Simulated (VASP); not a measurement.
# RbErSe2 (R-3m) in VASP: relaxation of the atoms with PBEsol+U

Aim: the relaxation of the atoms of RbErSe2 with PBEsol+U.

Everything below comes from runs of VASP 6.6.1. Logs are shortened: lines on timing, memory, paths and dates and some standing lists are left out, and cuts for length are marked.

## (1) The cell of the first run

It takes space group R-3m (No. 166, trigonal). Conventional cell: a = 4.154 Å, b = 4.154 Å, c = 23.694 Å, α = 90.00°, β = 90.00°, γ = 120.00°. Within 4.7 Å of Rb (site symmetry -3m) lie 6 Se at 3.40 Å and 6 Rb at 4.15 Å and 6 Er at 4.62 Å. Er (site symmetry -3m) has 6 Se at 2.85 Å within 3.8 Å. Within 3.9 Å of Se (site symmetry 3m) lie 3 Er at 2.85 Å and 3 Rb at 3.40 Å and 3 Se at 3.90 Å.

## (2) Relaxation of the atoms, PBEsol+U, collinear spin, ferromagnetic start (strain zz of +0.005)

The input, INCAR:

```
PREC = Accurate ; ENCUT = 520
EDIFF = 1E-6 ; ISMEAR = 0
SIGMA = 0.01 ; LREAL = False
LASPH = True ; NELM = 150
ALGO = Normal ; ISIF = 2
LWAVE = False ; LCHARG = False
ISPIN = 2 ; MAGMOM = 0 3.28 0 0
LORBIT = 11 ; LMAXMIX = 6
LDAU = True ; LDAUTYPE = 2
LDAUL = -1 3 -1 ; LDAUU = 0 6 0
LDAUJ = 0 0 0 ; LDAUPRINT = 1
GGA = PS ; IBRION = 2
NSW = 50 ; EDIFFG = -0.002
KPAR = 4
```

The input, KPOINTS:

```
Automatic mesh
0
Gamma
  6 6 6
```

The input, POSCAR:

```
RbErSe2
1.0
    2.0770499625      1.1991851883      7.8979603606
   -2.0770499625      1.1991851883      7.8979603606
    0.0000000000     -2.3983708766      7.8979602839
Rb Er Se
1 1 2
Direct
    1.0000000000      0.0000000000      0.0000000000
    0.5000000000      0.5000000000      0.5000000000
    0.2314624492      0.2314624492      0.2314624492
    0.7685375508      0.7685375508      0.7685375508
```

Potentials or basis: VASP PAW PBE potentials, release 64 (Rb_sv, Er, Se).

Command:

```
$ cat potpaw_PBE.64/Rb_sv/POTCAR potpaw_PBE.64/Er/POTCAR potpaw_PBE.64/Se/POTCAR > POTCAR
$ mpirun -np 4 vasp_std > vasp.out
```

OUTCAR:

```text
PREC = Accurate
   ENCUT = 520
   EDIFF = 1E-6
   ISMEAR = 0
   LREAL = False
   LASPH = True
   NELM = 150
   ISIF = 2
   ISPIN = 2
   LORBIT = 11
   GGA = PS
   IBRION = 2
   NSW = 50
   EDIFFG = -0.002

 ion  position               nearest neighbor table
   1  0.000  0.000  0.000-   4 3.40   3 3.40   4 3.40   4 3.40   3 3.40   3 3.40   2 4.62   2 4.62
                             2 4.62   2 4.62   2 4.62   2 4.62
   2  0.500  0.500  0.500-   3 2.85   4 2.85   3 2.85   3 2.85   4 2.85   4 2.85   1 4.62   1 4.62
                             1 4.62   1 4.62   1 4.62   1 4.62
   3  0.231  0.231  0.231-   2 2.85   2 2.85   2 2.85   1 3.40   1 3.40   1 3.40
   4  0.769  0.769  0.769-   2 2.85   2 2.85   2 2.85   1 3.40   1 3.40   1 3.40

  LATTYP: Found a trigonal (rhomboedric) cell.
 ALAT       =     8.2540874432
 COS(alpha) =     0.8733556697

  Lattice vectors:

 A1 = (   2.0770499625,   1.1991851883,   7.8979603606)
 A2 = (  -2.0770499625,   1.1991851883,   7.8979603606)
 A3 = (   0.0000000000,  -2.3983708766,   7.8979602839)

Analysis of symmetry for initial positions (statically):
=====================================================================
 Subroutine PRICEL returns:
 Original cell was already a primitive cell.

 Routine SETGRP: Setting up the symmetry group for a
 trigonal (rhombohedral) supercell.

 Subroutine GETGRP returns: Found 12 space group operations
 (whereof 12 operations were pure point group operations)
 out of a pool of 12 trial point group operations.

The static configuration has the point symmetry D_3d.

Analysis of symmetry for dynamics (positions and initial velocities):
=====================================================================
 Subroutine PRICEL returns:
 Original cell was already a primitive cell.

 Routine SETGRP: Setting up the symmetry group for a
 trigonal (rhombohedral) supercell.

 Subroutine GETGRP returns: Found 12 space group operations
 (whereof 12 operations were pure point group operations)
 out of a pool of 12 trial point group operations.

The dynamic configuration has the point symmetry D_3d.

Analysis of structural, dynamic, and magnetic symmetry:
=====================================================================
 Subroutine PRICEL returns:
 Original cell was already a primitive cell.

 Routine SETGRP: Setting up the symmetry group for a
 trigonal (rhombohedral) supercell.

 Subroutine GETGRP returns: Found 12 space group operations
 (whereof 12 operations were pure point group operations)
 out of a pool of 12 trial point group operations.

The overall configuration has the point symmetry D_3d.

 Subroutine INISYM returns: Found 12 space group operations
 (whereof 12 operations are pure point group operations),
 and found     1 'primitive' translations

----------------------------------------------------------------------------------------

                                     Primitive cell

  volume of cell :     118.0319

  direct lattice vectors                    reciprocal lattice vectors
     2.077049962  1.199185188  7.897960361     0.240726034  0.138983240  0.042204992
    -2.077049962  1.199185188  7.897960361    -0.240726034  0.138983240  0.042204992
     0.000000000 -2.398370877  7.897960284     0.000000000 -0.277966482  0.042204984

  length of vectors
     8.254087443  8.254087443  8.254087442     0.281152318  0.281152318  0.281152318

  position of ions in fractional coordinates (direct lattice)
     0.000000000  0.000000000  0.000000000
     0.500000000  0.500000000  0.500000000
     0.231462449  0.231462449  0.231462449
[... 152 lines left out ...]
    -2.077049962  1.199185188  7.897960361    -0.240726034  0.138983240  0.042204992
     0.000000000 -2.398370877  7.897960284     0.000000000 -0.277966482  0.042204984

 POSITION                                       TOTAL-FORCE (eV/Angst)
 -----------------------------------------------------------------------------------
      0.00000      0.00000      0.00000         0.000000      0.000000      0.000000
      0.00000     -0.00000     11.84694        -0.000000      0.000000      0.000000
      0.00000     -0.00000      5.48424         0.000000     -0.000000      0.002097
      0.00000     -0.00000     18.20964         0.000000      0.000000     -0.002097
 -----------------------------------------------------------------------------------
    total drift:                               -0.000000      0.000000     -0.000000

  FREE ENERGIE OF THE ION-ELECTRON SYSTEM (eV)
  ---------------------------------------------------
  free  energy   TOTEN  =       -19.9879081281 eV

  energy  without entropy=      -19.9879081281  energy(sigma->0) =      -19.98790813

atom =   2  type =  2  l = 3

 onsite density matrix

spin component  1

  0.9967  0.0000  0.0000 -0.0018  0.0000  0.0000  0.0000
  0.0000  0.9967 -0.0000  0.0000  0.0002  0.0000 -0.0000
  0.0000 -0.0000  0.9955  0.0000  0.0000  0.0002  0.0000
 -0.0018  0.0000  0.0000  0.9956  0.0000 -0.0000 -0.0000
  0.0000  0.0002  0.0000  0.0000  0.9955  0.0000  0.0000
  0.0000  0.0000  0.0002 -0.0000  0.0000  0.9967  0.0000
  0.0000 -0.0000  0.0000 -0.0000  0.0000  0.0000  0.9951

spin component  2

  0.1544  0.0000 -0.0000  0.3274 -0.0000 -0.0000  0.0000
  0.0000  0.6339 -0.0000  0.0000  0.4758  0.0000 -0.0000
 -0.0000 -0.0000  0.3674 -0.0000  0.0000  0.4758 -0.0000
  0.3274  0.0000 -0.0000  0.8652  0.0000  0.0000 -0.0000
 -0.0000  0.4758  0.0000  0.0000  0.3674  0.0000  0.0000
 -0.0000  0.0000  0.4758  0.0000  0.0000  0.6339  0.0000
  0.0000 -0.0000 -0.0000 -0.0000  0.0000  0.0000  0.9934

 occupancies and eigenvectors

  o =  0.0066  v =  0.0000  0.0000  0.0000  0.0000  0.0000  0.0000  0.0000  0.0000  0.6043  0.0000  0.0000 -0.7968 -0.0000  0.0000      0.0000  0.0000  0.0000  0.0000  0.0000  0.0000  0.0000  0.0000  0.0000  0.0000  0.0000  0.0000  0.0000  0.0000
  o =  0.0066  v =  0.0000  0.0000  0.0000  0.0000  0.0000  0.0000  0.0000 -0.0000  0.0000 -0.7968 -0.0000 -0.0000  0.6043  0.0000      0.0000  0.0000  0.0000  0.0000  0.0000  0.0000  0.0000  0.0000  0.0000  0.0000  0.0000  0.0000  0.0000  0.0000
  o =  0.0266  v =  0.0000  0.0000  0.0000  0.0000  0.0000  0.0000  0.0000  0.9315 -0.0000  0.0000 -0.3636  0.0000  0.0000 -0.0000      0.0000  0.0000  0.0000  0.0000  0.0000  0.0000  0.0000  0.0000  0.0000  0.0000  0.0000  0.0000  0.0000  0.0000
  o =  0.9930  v =  0.0000  0.0000  0.0000  0.0000  0.0000  0.0000  0.0000 -0.3636  0.0000  0.0000 -0.9315  0.0000  0.0000  0.0000      0.0000  0.0000  0.0000  0.0000  0.0000  0.0000  0.0000  0.0000  0.0000  0.0000  0.0000  0.0000  0.0000  0.0000
  o =  0.9934  v =  0.0000  0.0000  0.0000  0.0000  0.0000  0.0000  0.0000  0.0000  0.0000 -0.0000  0.0000  0.0000 -0.0000  1.0000      0.0000  0.0000  0.0000  0.0000  0.0000  0.0000  0.0000  0.0000  0.0000  0.0000  0.0000  0.0000  0.0000  0.0000
  o =  0.9943  v = -0.5967 -0.0000  0.0000 -0.8025  0.0000  0.0000 -0.0000  0.0000  0.0000  0.0000  0.0000  0.0000  0.0000  0.0000      0.0000  0.0000  0.0000  0.0000  0.0000  0.0000  0.0000  0.0000  0.0000  0.0000  0.0000  0.0000  0.0000  0.0000
  o =  0.9947  v =  0.0000  0.0000  0.0000  0.0000  0.0000  0.0000  0.0000  0.0000 -0.0000  0.6043  0.0000 -0.0000  0.7968  0.0000      0.0000  0.0000  0.0000  0.0000  0.0000  0.0000  0.0000  0.0000  0.0000  0.0000  0.0000  0.0000  0.0000  0.0000
  o =  0.9947  v =  0.0000  0.0000  0.0000  0.0000  0.0000  0.0000  0.0000  0.0000  0.7968  0.0000  0.0000  0.6043  0.0000 -0.0000      0.0000  0.0000  0.0000  0.0000  0.0000  0.0000  0.0000  0.0000  0.0000  0.0000  0.0000  0.0000  0.0000  0.0000
  o =  0.9951  v = -0.0000  0.0000 -0.0000  0.0000 -0.0000 -0.0000  1.0000  0.0000  0.0000  0.0000  0.0000  0.0000  0.0000  0.0000      0.0000  0.0000  0.0000  0.0000  0.0000  0.0000  0.0000  0.0000  0.0000  0.0000  0.0000  0.0000  0.0000  0.0000
  o =  0.9955  v = -0.0000  0.1787 -0.0000 -0.0000 -0.9839  0.0000 -0.0000  0.0000  0.0000  0.0000  0.0000  0.0000  0.0000  0.0000      0.0000  0.0000  0.0000  0.0000  0.0000  0.0000  0.0000  0.0000  0.0000  0.0000  0.0000  0.0000  0.0000  0.0000
  o =  0.9955  v =  0.0000  0.0000  0.9839  0.0000 -0.0000 -0.1787 -0.0000  0.0000  0.0000  0.0000  0.0000  0.0000  0.0000  0.0000      0.0000  0.0000  0.0000  0.0000  0.0000  0.0000  0.0000  0.0000  0.0000  0.0000  0.0000  0.0000  0.0000  0.0000
  o =  0.9967  v =  0.0000  0.0000 -0.1787 -0.0000  0.0000 -0.9839 -0.0000  0.0000  0.0000  0.0000  0.0000  0.0000  0.0000  0.0000      0.0000  0.0000  0.0000  0.0000  0.0000  0.0000  0.0000  0.0000  0.0000  0.0000  0.0000  0.0000  0.0000  0.0000
  o =  0.9967  v =  0.0000 -0.9839 -0.0000 -0.0000 -0.1787 -0.0000  0.0000  0.0000  0.0000  0.0000  0.0000  0.0000  0.0000  0.0000      0.0000  0.0000  0.0000  0.0000  0.0000  0.0000  0.0000  0.0000  0.0000  0.0000  0.0000  0.0000  0.0000  0.0000
  o =  0.9980  v = -0.8025 -0.0000 -0.0000  0.5967 -0.0000 -0.0000  0.0000  0.0000  0.0000  0.0000  0.0000  0.0000  0.0000  0.0000      0.0000  0.0000  0.0000  0.0000  0.0000  0.0000  0.0000  0.0000  0.0000  0.0000  0.0000  0.0000  0.0000  0.0000

--------------------------------------- Ionic step        2  -------------------------------------------

 number of electron      43.0000007 magnetization       2.9999947

 Free energy of the ion-electron system (eV)
  ---------------------------------------------------
  ext. energy  EPLUGINS =         0.00000000
  ---------------------------------------------------
  free energy    TOTEN  =       -19.98790970 eV

  energy without entropy =      -19.98790970  energy(sigma->0) =      -19.98790970

 E-fermi :   1.6905     XC(G=0):  -9.1487

 val. band max:        1.5520338208   @ k =   0.0000   0.0000   0.0000
 cond. band min:       2.9307160136   @ k =   0.5000   0.0000   0.0000
 fundamental gap:      1.3786821928
 Fermi energy:         1.6905124474

 spin component 1

 k-point     1 :       0.0000    0.0000    0.0000
  band No.  band energies     occupation
      1     -48.9197      1.00000
      2     -24.7109      1.00000
      3     -22.6813      1.00000
      4     -22.5903      1.00000
      5     -22.5903      1.00000
      6     -10.4810      1.00000
[... 1433 lines left out ...]
     26       6.2868      0.00000
     27       6.8128      0.00000

 [... further k-points ...]

------------------------ aborting loop because EDIFF is reached ----------------------------------------

  FORCE on cell =-STRESS in cart. coord.  units (eV):
  Direction    XX          YY          ZZ          XY          YZ          ZX
  --------------------------------------------------------------------------------------
  -------------------------------------------------------------------------------------
  Total       -0.1453961     -0.1453961     -0.4253611     -0.0000000      0.0000000      0.0000000
  in kB       -1.9736217     -1.9736217     -5.7738946     -0.0000000      0.0000001      0.0000000
  external PRESSURE =      -3.2403793 kB  Pullay stress =       0.0000000 kB

 VOLUME and BASIS-vectors are now :
 -----------------------------------------------------------------------------
  energy-cutoff  :      520.00
  volume of cell :      118.03
      direct lattice vectors                 reciprocal lattice vectors
     2.077049962  1.199185188  7.897960361     0.240726034  0.138983240  0.042204992
    -2.077049962  1.199185188  7.897960361    -0.240726034  0.138983240  0.042204992
     0.000000000 -2.398370877  7.897960284     0.000000000 -0.277966482  0.042204984

 POSITION                                       TOTAL-FORCE (eV/Angst)
 -----------------------------------------------------------------------------------
      0.00000      0.00000      0.00000        -0.000000      0.000000      0.000000
      0.00000     -0.00000     11.84694         0.000000      0.000000      0.000000
      0.00000     -0.00000      5.48434        -0.000000     -0.000000      0.001339
      0.00000     -0.00000     18.20954        -0.000000      0.000000     -0.001339
 -----------------------------------------------------------------------------------
    total drift:                                0.000000      0.000000     -0.000000

  FREE ENERGIE OF THE ION-ELECTRON SYSTEM (eV)
  ---------------------------------------------------
  free  energy   TOTEN  =       -19.9879097028 eV

  energy  without entropy=      -19.9879097028  energy(sigma->0) =      -19.98790970

 reached required accuracy - stopping structural energy minimisation

 total charge

# of ion       s       p       d       f       tot
--------------------------------------------------
    1        1.943   5.344   0.036   0.000   7.322
    2        2.082   5.789   0.496  10.980  19.347
    3        1.438   2.463   0.010   0.000   3.911
    4        1.438   2.463   0.010   0.000   3.911
--------------------------------------------------
tot          6.899  16.060   0.552  10.980  34.492

 magnetization (x)

# of ion       s       p       d       f       tot
--------------------------------------------------
    1        0.000  -0.000   0.000   0.000  -0.000
    2        0.002  -0.020   0.029   2.955   2.966
    3       -0.001  -0.004   0.000   0.000  -0.005
    4       -0.001  -0.004   0.000   0.000  -0.005
--------------------------------------------------
tot          0.001  -0.029   0.030   2.955   2.957
```

It took 41 min on 4 MPI ranks of AMD EPYC 9R14 (Zen 4), shared host; peak memory 0.98 GiB.

Results:

| Item | Value |
| --- | --- |
| Free energy | -19.9879 eV |
| Energy gained by relaxing | 0.0 meV/atom |
| Ionic steps | 2 |
| Pressure after relaxing | -0.3 GPa |
| Band gap on the k mesh | 1.38 eV (least direct gap 1.49 eV) |
| Net moment | 3.00 μB per cell |
| Site moments | Rb -0.00; Er +2.97; Se -0.01 μB |
| Valence electrons inside the program's atomic spheres | Rb 7.32; Er 19.35; Se 3.91 |

Final structure:
```
Rb Er Se
1.0
     2.07705    1.19919    7.89796
    -2.07705    1.19919    7.89796
     0.00000   -2.39837    7.89796
Rb Er Se
1 1 2
Cartesian
  0.0000 0.0000 0.0000
  0.0000 0.0000 11.8469
  0.0000 0.0000 5.4843
  0.0000 0.0000 18.2095
```

Eigenvalues of the final occupation matrices:
```
    site  spin  trace                         eigenvalues
site 2 f     1   6.97  0.99 1.00 1.00 1.00 1.00 1.00 1.00
site 2 f     2   4.02  0.01 0.01 0.03 0.99 0.99 0.99 0.99
```

Caveat: the cell differs from its parent crystal (strain zz of +0.005); the magnetic or orbital state may not be the lowest; the PAW data sets were made with another functional, which shifts forces and pressure a little; spin-orbit coupling is left out, which moves the levels of the heavy elements.
